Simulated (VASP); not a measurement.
A run of VASP 6.6.1:

File INCAR:

```
SYSTEM = AlIr
PREC = Accurate
ENCUT = 520
EDIFF = 1E-7
ISMEAR = -1
SIGMA = 0.01
LREAL = .False.
LASPH = .True.
NELM = 100
ALGO = Normal
ISIF = 2
LWAVE = .False.
LCHARG = .False.
GGA = PE
NBANDS = 13
```

Contents of KPOINTS:

```
regular mesh
0
Gamma
  8 8 8
  0 0 0
```

Contents of POSCAR:

```
AlIr
1.0
    2.9540829313      0.0000000000      0.0000000000
    0.0000000000      2.9540829313      0.0000000000
    0.0000000000      0.0000000000      2.9540829313
Al Ir
1 1
Direct
    0.0000000000      0.0000000000      0.0000000000
    0.5000000000      0.5000000000      0.5000000000
```

Potentials or basis: VASP PAW PBE potentials, release 64 (Al, Ir).

Launch:

```sh
$ cat potpaw_PBE.64/Al/POTCAR potpaw_PBE.64/Ir/POTCAR > POTCAR
$ mpirun -np 1 vasp_std > vasp.out
```

Hardware: 1 thread of Intel(R) Xeon(R) 6975P-C (Granite Rapids), with other jobs on the host.

**Question.** Estimate the wall time of this run.

**Answer.** It took 4.2 s on 1 thread of Intel(R) Xeon(R) 6975P-C (Granite Rapids), on a shared host, peak memory 0.14 GiB. Counts: scf iterations 13, k points 35.
